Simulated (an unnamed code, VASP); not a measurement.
## CsBr (Pm-3m): VASP beside the unnamed code

Aim: how closely do two programs agree when they are given the same cell, functional and k mesh? The cell is taken from a series of runs on this material, whose earlier steps may have relaxed, scaled, displaced or heated it; both programs get it as it stands.

Calculated with the unnamed code; plane waves, with VASP 6.6.1 beside it; r2SCANh with an exact-exchange share of 0.1.

## 1. The starting structure

Symmetry: Pm-3m, No. 221, cubic system. The conventional cell has a = 4.326 Å, b = 4.326 Å, c = 4.326 Å, α = 90.00°, β = 90.00°, γ = 90.00°. Nearest to Cs lie 8 Br at 3.75 Å. Nearest to Br lie 8 Cs at 3.75 Å. Farther neighbours and most contacts between anions are not listed.

## 2. VASP: single point, r2SCANh with an exact-exchange share of 0.1

A single point takes one fixed geometry, so differences don't come from the geometry; what else differs is listed under the comparison.

Lines of VASP's logs that name or quote its potential files are left out.

The run reads the wave functions of an earlier VASP run, which isn't shown here.

The input, INCAR:

```
SYSTEM = CsBr
PREC = Accurate
ENCUT = 400
EDIFF = 1E-06
NELM = 100
ISMEAR = 0
SIGMA = 0.01
LREAL = .FALSE.
ALGO = Normal
LHFCALC = .TRUE.
AEXX = 0.1
METAGGA = R2SCAN
LASPH = .TRUE.
NBANDS = 22
PRECFOCK = Fast
LORBIT = 11
LWAVE = .FALSE.
LCHARG = .FALSE.
NCORE = 8
ISIF = 2
```

The input, POSCAR:

```
CsBr
1.0
    0.0000000000      4.3256222000      4.3256222000
    4.3256222000      0.0000000000      4.3256222000
    4.3256222000      4.3256222000      0.0000000000
Cs Br
2 2
Direct
    0.0000000000      0.0000000000      0.0000000000
    0.5000000000      0.5000000000      0.5000000000
    0.2500000000      0.2500000000      0.2500000000
    0.7500000000      0.7500000000      0.7500000000
```

The input, KPOINTS:

```
Automatic mesh
0
Gamma
2 2 2
0 0 0
```

The projector-augmented-wave data sets are Cs_sv and Br (PBE family, release 64).

The run is started by

```sh
$ mpirun -np 8 vasp_std
```

Numbers of over 12 decimals in the logs are rounded to 6 here.

What it wrote:

```text
[banner, memory and clock lines left out]
running    8 mpi-ranks, on    1 nodes
 distrk:  each k-point on    8 cores,    1 groups
 distr:  one band on    8 cores,    1 groups

 POSCAR found type information on POSCAR CsBr
 POSCAR found :  2 types and       4 ions
|                                                                             |
|           W    W    AA    RRRRR   N    N  II  N    N   GGGG   !!!           |
|           W    W   A  A   R    R  NN   N  II  NN   N  G    G  !!!           |
|           W    W  A    A  R    R  N N  N  II  N N  N  G       !!!           |
|           W WW W  AAAAAA  RRRRR   N  N N  II  N  N N  G  GGG   !            |
|           WW  WW  A    A  R   R   N   NN  II  N   NN  G    G                |
|           W    W  A    A  R    R  N    N  II  N    N   GGGG   !!!           |
|                                                                             |
|     For optimal performance we recommend to set                             |
|       NCORE = 2 up to number-of-cores-per-socket                            |
|     NCORE specifies how many cores store one orbital (NPAR=cpu/NCORE).      |
|     This setting can greatly improve the performance of VASP for DFT.       |
|     The default, NCORE=1 might be grossly inefficient on modern             |
|     multi-core architectures or massively parallel machines. Do your        |
|     Unfortunately you need to use the default for GW and RPA                |
|     calculations (for HF NCORE is supported but not extensively tested      |
|     yet).                                                                   |
|                                                                             |

|                                                                             |
|               ----> ADVICE to this user running VASP <----                  |
|                                                                             |
|     You enforced a specific xc type in the INCAR file but a different       |
|     [... a line on the potential file left out ...]
|     I HOPE YOU KNOW WHAT YOU ARE DOING!                                     |
|                                                                             |

 LDA part: xc-table for (None), standard interpolation
 found WAVECAR, reading the header
 POSCAR, INCAR and KPOINTS ok, starting setup
 FFT: planning ... GRIDC
 FFT: planning ... GRID_SOFT
 FFT: planning ... GRID
 reading WAVECAR
 the WAVECAR file was read successfully
 initial charge from wavefunction
 entering main loop
       N       E                     dE             d eps       ncg     rms          rms(c)
DAV:   1    -0.787661154596E+02   -0.78766E+02   -0.89354E-01   132   0.696E+00    0.841E-01
DAV:   2    -0.787652602576E+02    0.85520E-03   -0.20119E-02   138   0.883E-01    0.499E-01
DAV:   3    -0.787626797168E+02    0.25805E-02   -0.36125E-03   156   0.290E-01    0.297E-01
DAV:   4    -0.787621498823E+02    0.52983E-03   -0.12160E-03   156   0.157E-01    0.177E-01
DAV:   5    -0.787620569297E+02    0.92953E-04   -0.22046E-04   164   0.713E-02    0.104E-01
DAV:   6    -0.787620443478E+02    0.12582E-04   -0.52550E-05   156   0.380E-02    0.610E-02
DAV:   7    -0.787620465273E+02   -0.21795E-05   -0.14832E-05   162   0.222E-02    0.356E-02
DAV:   8    -0.787620503368E+02   -0.38095E-05   -0.49519E-06   150   0.137E-02    0.208E-02
DAV:   9    -0.787620532061E+02   -0.28693E-05   -0.15865E-06   114   0.874E-03    0.124E-02
DAV:  10    -0.787620550245E+02   -0.18184E-05   -0.10732E-06    84   0.702E-03    0.725E-03
DAV:  11    -0.787620561678E+02   -0.11433E-05   -0.34097E-07    66   0.388E-03    0.441E-03
DAV:  12    -0.787620568465E+02   -0.67865E-06   -0.12980E-07    66   0.257E-03
   1 F= -.78762057E+02 E0= -.78762057E+02  d E =-.181007E-72
```

From OUTCAR (step 2):

```text
ion  position               nearest neighbor table
   1  0.000  0.000  0.000-
   2  0.500  0.500  0.500-
   3  0.250  0.250  0.250-
   4  0.750  0.750  0.750-

  LATTYP: Found a face centered cubic cell.
 ALAT       =     8.6512444000

 Subroutine GETGRP returns: Found 48 space group operations
 (whereof 48 operations were pure point group operations)

The static configuration has the point symmetry O_h .

 Found      3 irreducible k-points:

   k-points           NKPTS =      3   k-points in BZ     NKDIM =      8   number of bands    NBANDS=     22

   dimension x,y,z NGX =    40 NGY =   40 NGZ =   40
   dimension x,y,z NGXF=    80 NGYF=   80 NGZF=   80

   ENCUT  =  400.0 eV  29.40 Ry    5.42 a.u.   9.98  9.98  9.98*2*pi/ulx,y,z

   NELECT =      32.0000    total number of electrons

 k-points in reciprocal lattice and weights: Automatic mesh
   0.00000000  0.00000000  0.00000000       0.125
   0.50000000  0.00000000  0.00000000       0.500
   0.50000000  0.50000000  0.00000000       0.375

  exchange ACFDT corr.  =         0.00000000  see jH, gK, PRB 81, 115126

 average (electrostatic) potential at core
       1 -52.7189       2 -52.7189       3 -66.2451       4 -66.2451

 E-fermi :  -1.1089

 k-point     1 :       0.0000    0.0000    0.0000
  band No.  band energies     occupation
    ...
     12      -2.3861      2.00000
     13      -2.3861      2.00000
     14      -1.2422      2.00000
     15      -1.2422      2.00000
     16      -1.2422      2.00000
     17       4.5641      0.00000
     18       4.8679      0.00000
     19       4.8679      0.00000
     20       8.3888      0.00000
     21       8.3888      0.00000
    ...

 k-point     2 :       0.5000    0.0000    0.0000
  band No.  band energies     occupation
    ...
     12      -1.7692      2.00000
     13      -1.7663      2.00000
     14      -1.7663      2.00000
     15      -1.7663      2.00000
     16      -1.7663      2.00000
     17       6.9933      0.00000
     18       6.9933      0.00000
     19       7.0285      0.00000
     20       7.0285      0.00000
     21       7.0285      0.00000
    ...

 k-point     3 :       0.5000    0.5000    0.0000
  band No.  band energies     occupation
    ...
     12      -1.8318      2.00000
     13      -1.8318      2.00000
     14      -1.4326      2.00000
     15      -1.4326      2.00000
     16      -1.2360      2.00000
     17       5.2666      0.00000
     18       5.5463      0.00000
     19       5.9011      0.00000
     20       7.3033      0.00000
     21       7.3288      0.00000
    ...

  Total       -0.0663342     -0.0663342     -0.0663342     -0.0000000      0.0000000      0.0000000
  in kB       -0.6565568     -0.6565568     -0.6565568     -0.0000000      0.0000000      0.0000000
  external PRESSURE =      -0.6565568 kB  Pullay stress =       0.0000000 kB

  energy-cutoff  :      400.00
  volume of cell :      161.87
      direct lattice vectors                 reciprocal lattice vectors
     0.000000000  4.325622200  4.325622200    -0.115590307  0.115590307  0.115590307
     4.325622200  0.000000000  4.325622200     0.115590307 -0.115590307  0.115590307
     4.325622200  4.325622200  0.000000000     0.115590307  0.115590307 -0.115590307

 POSITION                                       TOTAL-FORCE (eV/Angst)
 -----------------------------------------------------------------------------------
      0.00000      0.00000      0.00000         0.000000     -0.000000      0.000000
      4.32562      4.32562      4.32562         0.000000      0.000000     -0.000000
      2.16281      2.16281      2.16281        -0.000000      0.000000     -0.000000
      6.48843      6.48843      6.48843         0.000000     -0.000000      0.000000
 -----------------------------------------------------------------------------------
    total drift:                                0.000000     -0.000000     -0.000000

  FREE ENERGIE OF THE ION-ELECTRON SYSTEM (eV)
  ---------------------------------------------------
  free  energy   TOTEN  =       -78.7620568465 eV

  energy  without entropy=      -78.7620568465  energy(sigma->0) =      -78.76205685

 total charge
# of ion       s       p       d       tot
------------------------------------------
    1        1.943   4.728   0.024   6.695
    2        1.943   4.728   0.024   6.695
    3        1.593   3.330   0.002   4.925
    4        1.593   3.330   0.002   4.925
--------------------------------------------------
tot          7.073  16.116   0.051  23.240
```

The run ends at a pressure of -0.07 GPa.

## 3. The unnamed code: single point, r2SCANh with an exact-exchange share of 0.1

The unnamed code runs on its default PAW (the set named soft_2) files.

The same cell, functional and mesh now go to the unnamed code.

The input, input.yaml:

```yaml
crystal:
  lattice:
    - [0.0, 4.3256222, 4.3256222]
    - [4.3256222, 0.0, 4.3256222]
    - [4.3256222, 4.3256222, 0.0]
  atoms:
    - { symbol: Cs, position: [0.0, 0.0, 0.0] }
    - { symbol: Cs, position: [0.5, 0.5, 0.5] }
    - { symbol: Br, position: [0.25, 0.25, 0.25] }
    - { symbol: Br, position: [0.75, 0.75, 0.75] }
basis:
  ecutwfc: 500.0
  ecutrho_ratio: 4
  xc_grid: 2
  fft_grid_basis: typed
  precision: f64
kpoints:
  mp_grid: { grid: [2, 2, 2] }
  band_path: { path: [VBM, CBM], npoints: 1 }
hamiltonian:
  xc: r2scanh
  pseudopotentials: { kind: paw }
scf:
  max_iter: 100
  occupations: { method: fixed }
output:
  forces: true
checkpoint:
  write: "../host.hyb.run"
  compress: false
  write_wavefunctions: true
  write_every: 100000
```

The run is started by

```sh
$ dft run input.yaml --threads 4 --pin off --max-ram 9420MiB --backend cpu --events-out ev --progress --plain --runs-dir out
```

What it wrote:

```text
Engine: dft, aarch64-unknown-linux-gnu
Pseudopotentials: kind: paw
Pseudopotential: Cs, paw, valence charge 9, recommended cutoff 500 eV (meta_gga), Cs.paw
Pseudopotential: Br, paw, valence charge 7, recommended cutoff 500 eV (meta_gga), Br.paw
Functional definition: r2SCANh
  parameter a = 0.1
  parameter k0 = 0.174
  parameter k1 = 0.065
  parameter a1 = 4.9479
  exchange = (1 - a)*r2scan_x(k0 = k0, k1 = k1, a1 = a1) + a*exact_x
  correlation = r2scan_c
davidson cushion auto → on  (no smearing: the cushion is to keep the highest requested band from converging to the state above it; pin scf.eigensolver.cushion to override)
Crystal: 4 atoms, lattice volume = 161.873 Å³
Basis set: ecut = 500 eV, 4111 PW (Γ), exchange–correlation on 90×90×90 points (8 copies of the dense FFT grid, shifted against one another)
Bands: 20, of which v1, the nominal top of the filled ones, is band 16 counted from 1 (15 counted from 0)
Symmetry: 96 space group operations
Space group: Pm-3m (ITA 221), of the structure as read, at distance tolerance 5.4e-5 Å
k-points: 3 of 8
Non-local potential: Cs, projectors of the file, l = 0: 3, l = 1: 2, l = 2: 2, l = 3: 2
Non-local potential: Br, projectors of the file, l = 0: 2, l = 1: 2, l = 2: 2
PAW form: soft (Blöchl's): semilocal exchange-correlation on the pseudo side does not see the compensation charge
PAW frozen core: Cs, regenerated for the run's functional, and the local potential with it (the file was generated under x = pbe(κ = 0.804, μ = 0.219515), c = pbe(β = 0.066725))
PAW frozen core: Br, regenerated for the run's functional, and the local potential with it (the file was generated under x = pbe(κ = 0.804, μ = 0.219515), c = pbe(β = 0.066725))
PAW one-centre angular grid: Cs, 302 points (default); XC on 160 Gauss nodes
PAW one-centre angular grid: Br, 302 points (default); XC on 160 Gauss nodes
Initial density: superposition of atomic densities (neutral atoms: chi_scale 0, normalization atom), corrected by the library's trained network
Initial wavefunctions: pseudopotential atomic-orbital guess
Functional: x = r2scan, c = r2scan; τ floored in thin density (d = 2e-4 eV/Å³), warm-up for x = 0.9 r2scan + 0.1 exact, c = r2scan; τ floored in thin density (d = 2e-4 eV/Å³)
SCF iter   1: F=—  HF=-16965.613871 eV  |F-HF|=—  |Δ(HF+E_count)|=         —  Δρ=2.49e-3  dr2=1.66e-2  dr2_τ=5.11e-3  ethr=1.77e-3  ⟨swp⟩=13.7  Hψ=312  notcnv=0
preconditioner: auto → none  [insulator: Δε(μ)=5.274 eV  Ē_g=12.109 eV  n_scr=26 (ndim 8)  ℏωp=15.4 eV  f_vac=0.000]
iter 2 solved again at ethr=4.21e-6 eV; its pass at ethr=5.19e-5 eV (dr2=1.35e-3 eV) is discarded
SCF iter   2: F=-16965.645429 eV  HF=-16965.645789 eV  |F-HF|=3.60e-4  |Δ(HF+E_count)|=   3.19e-2  Δρ=1.08e-3  dr2=1.34e-3  dr2_τ=3.52e-4  ethr=4.21e-6  ⟨swp⟩=5.0  Hψ=399  notcnv=0  defer=1
SCF 1 stopped early in 2 iterations: F = -16965.645429 eV  dr2 = 1.34e-3
  greatest PAW one-centre occupation: 0.912 electrons in one spin orbital (limit 2), on the Cs atom at site 1 (counted from 0), in its partial waves of l = 0
Initial density: handed on by an earlier stage of this run
Initial wavefunctions: those handed on with the density
Functional: x = 0.9 r2scan + 0.1 exact, c = r2scan; τ floored in thin density (d = 2e-4 eV/Å³)
Exchange kernel: α = 0.1000, full range, Wigner–Seitz truncation, v(0) = 4118.6602 eV·Å³, q-mesh 2×2×2, nearest image of the exchange supercell L = 12.23 Å, pair-density grid 24×24×24, without the augmentation charges, whose exchange is taken in its separable form by FFT convolution over the k-point mesh (sized by the pseudopotential files, 40×40×40 at the most)
Frozen-core exchange: fock
SCF iter   1: F=—  HF=-16965.474549 eV  |F-HF|=—  |Δ(HF+E_count)|=         —  Δρ=1.42e-3  dr2=2.52e-3  dr2_τ=1.65e-3  ethr=4.19e-5  ⟨swp⟩=5.0  Hψ=197  notcnv=0
preconditioner: auto → none  [insulator: Δε(μ)=5.811 eV  Ē_g=12.725 eV  n_scr=26 (ndim 8)  ℏωp=15.4 eV  f_vac=0.000]
SCF iter   2: F=—  HF=-16965.474020 eV  |F-HF|=—  |Δ(HF+E_count)|=   5.29e-4  Δρ=6.97e-4  dr2=6.82e-4  dr2_τ=2.33e-5  ethr=7.15e-6  ⟨swp⟩=3.0  Hψ=154  notcnv=0
SCF iter   3: F=—  HF=-16965.474015 eV  |F-HF|=—  |Δ(HF+E_count)|=   5.87e-6  Δρ=7.40e-5  dr2=1.33e-5  dr2_τ=6.70e-7  ethr=1.42e-6  ⟨swp⟩=3.7  Hψ=153  notcnv=0
SCF iter   4: F=—  HF=-16965.474189 eV  |F-HF|=—  |Δ(HF+E_count)|=   1.74e-4  Δρ=3.45e-5  dr2=3.10e-6  dr2_τ=2.06e-7  ethr=2.19e-8  ⟨swp⟩=5.7  Hψ=244  notcnv=0  defer=5
SCF iter   5: F=—  HF=-16965.474188 eV  |F-HF|=—  |Δ(HF+E_count)|=   7.98e-7  Δρ=1.19e-5  dr2=3.05e-7  dr2_τ=4.52e-8  ethr=9.63e-9  ⟨swp⟩=4.7  Hψ=180  notcnv=0  defer=1
SCF iter   6: F=-16965.474188 eV  HF=-16965.474188 eV  |F-HF|=1.82e-9  |Δ(HF+E_count)|=   7.93e-8  Δρ=2.05e-6  dr2=2.72e-8  dr2_τ=6.99e-10  ethr=8.81e-10  ⟨swp⟩=6.3  Hψ=185  notcnv=0  defer=2
SCF 2 converged in 6 iterations: F = -16965.474188 eV  dr2 = 2.72e-8
  greatest PAW one-centre occupation: 0.915 electrons in one spin orbital (limit 2), on the Cs atom at site 1 (counted from 0), in its partial waves of l = 0
hybrid outer 1: dexx = +2.099e-4 eV, tail = 6.67e-7 eV
Exchange kernel: α = 0.1000, full range, Wigner–Seitz truncation, v(0) = 4118.6602 eV·Å³, q-mesh 2×2×2, nearest image of the exchange supercell L = 12.23 Å, pair-density grid 24×24×24, without the augmentation charges, whose exchange is taken in its separable form by FFT convolution over the k-point mesh (sized by the pseudopotential files, 40×40×40 at the most)
Frozen-core exchange: fock
SCF iter   1: F=—  HF=-16965.474229 eV  |F-HF|=—  |Δ(HF+E_count)|=         —  Δρ=4.85e-6  dr2=3.06e-8  dr2_τ=3.26e-8  ethr=1.04e-8  ⟨swp⟩=5.0  Hψ=171  notcnv=0
preconditioner: auto → none  [insulator: Δε(μ)=5.798 eV  Ē_g=12.724 eV  n_scr=26 (ndim 8)  ℏωp=15.4 eV  f_vac=0.000]
SCF iter   2: F=-16965.474229 eV  HF=-16965.474229 eV  |F-HF|=6.00e-10  |Δ(HF+E_count)|=   3.77e-9  Δρ=1.54e-6  dr2=1.93e-9  dr2_τ=3.93e-10  ethr=9.46e-11  ⟨swp⟩=5.0  Hψ=203  notcnv=0  defer=1
SCF 3 converged in 2 iterations: F = -16965.474229 eV  dr2 = 1.93e-9
  Residual-converged pass: ⟨swp⟩=3.0  Hψ=144  notcnv=0  max |occ|·‖R‖ = 6.1e-6 eV (tolerance 6.7e-6 eV)  dr2=2.07e-9  dr2_τ=4.49e-10  dr2_onsite=2.73e-10  max |Δocc| = 0.0e0
hybrid outer 2: dexx = +7.147e-9 eV, tail = 5.23e-9 eV, Δε = 1.36e-4 eV (about 1.07e-5 eV left of the loop's levels)
NSCF: frozen V_eff on 16 k-points
NSCF: frozen V_eff on 16 k-points
[...]
hybrid SCF converged: 2 outer / 8 inner (+2 warm-up), last move |dexx| = 7.15e-9 eV, tail = 5.23e-9 eV
Stability not checked: this state was not tested for a lower state beside it, because the functional holds exact exchange (a hybrid, or Hartree-Fock), whose exchange loop this test does not read (fock_operator; see scf.lower_state_search)
Free energy (F): -16965.474229 eV
Frozen-core exchange: fock
Harris-Foulkes:  -16965.474229 eV  (|F-HF|=6.00e-10)
Internal energy: -16965.474229 eV  (E = F + TS)
E sigma→0 (E₀):  -16965.474229 eV
Fermi energy:    2.082681 eV
--- Per-component energies (eV) ---
  E_band       = -157.151238
  E_kinetic    = 554.224189
  E_local      = -847.515576  (includes V_loc(G=0)·N_el)
  E_nonlocal   = 198.338404
  E_hartree    = 250.290307
  E_xc         = -753.457349
  E_vxc        = -459.829799  (∫ρ·V_xc dr)
  E_exx        = -28.869876  (= α·E_x^exact, valence–valence)
  E_paw        = -14773.691561  (= ΣΔE_a)
  E_vpaw       = -66.636519  (= ΣTr[D̂ρ^β])
  E_aug_tail   = -0.000001  (compensation charges beyond the density's cutoff)
  E_vtau       = 21.426470  (kinetic-family band-sum trace: ∫τ·v_τ [+ j·A + Jᵃ·Aᵃ] dr)
  E_ewald      = -1564.234370
  E_core_change = -0.558396  (= ΣΔE_core)
  E_smearing   = -0.000000  (= −TS)
  E_closure    = -0.000000  (closes the sum)
  Σ components = -16965.474229   (vs F -16965.474229, Δ=-3.64e-12)
--- Forces (eV/Å), atoms counted from 1 ---
  atom   1  Cs    -0.00000000    -0.00000000    -0.00000000
  atom   2  Cs     0.00000000    -0.00000000     0.00000000
  atom   3  Br    -0.00000000    -0.00000000     0.00000000
  atom   4  Br    -0.00000000    -0.00000000    -0.00000000
  max |Σ_I F_I| component: 5.66e-23 eV/Å
--- Band table (eV) ---
  k-point 0: bands = [... 12 lower, 0.9338, 2.0792, 2.0792, 2.0792, 7.8803, 8.1743]
  k-point 1: bands = [... 12 lower, 1.5547, 1.5547, 1.5547, 1.5547, 10.3050, 10.3050]
  k-point 2: bands = [... 12 lower, 1.4879, 1.8911, 1.8911, 2.0827, 8.5750, 8.8538]
  guard bands above this table: 2 of the run's 20 bands. The solve was not asked for them (output.publish_guard_bands: true or output.eigenvalues: true publishes all)
```

It took 2.3 min on 4 threads of Arm Neoverse V1, shared host; peak memory 0.68 GiB.

The column dr2 measures how far the density is from self-consistency, as an energy; F and HF (Harris–Foulkes) agree once it is small.

## 4. Comparison

Known differences besides the potentials themselves: exact exchange at q = 0 is treated differently, which shows on coarse meshes; VASP keeps PBE cores, the unnamed code makes them for the functional; fixed occupations in the unnamed code, narrow Gaussian smearing in VASP; the cutoff is 500 eV in the unnamed code and 400 eV in VASP; VASP takes a coarser grid for exact exchange (PRECFOCK = Fast). Total energies have different zeros and are not compared.

The two programs side by side:

```
              quantity  unnamed  VASP  difference
gap on the k mesh (eV)   5.798  5.800      -0.003
```

A gap on the mesh is an upper bound, since the band edges may lie between its points.

## 5. What came out

```yaml
difference_in_gap_on_the_k_mesh_single_point_r2scanh_with_an_exact_exchange_share_of_0p1: -0.0025 eV
```

In words: The difference in gap on the k mesh is -0.0025 eV (single point, r2SCANh with an exact-exchange share of 0.1), within the 0.08 eV picked in this series as the mark of a large difference. Such differences can come from data sets, numerical settings and the points named under the comparisons, not from the functional's error against experiment.

[Lines on the potential files, build, host, timing and source positions are cut from VASP's logs without a mark.]

[Logs are printed without paths, hosts, clocks, repeated set-up lines and the standing remarks that a program may print on its own settings, such as how far it seeks lower states.]

[Hosts, paths, dates, database ids (printed as entryN), source tags and the programs' standing remarks are cut or masked in the printed files.]

[VASP runs that did not converge can be left out without a line of their own.]
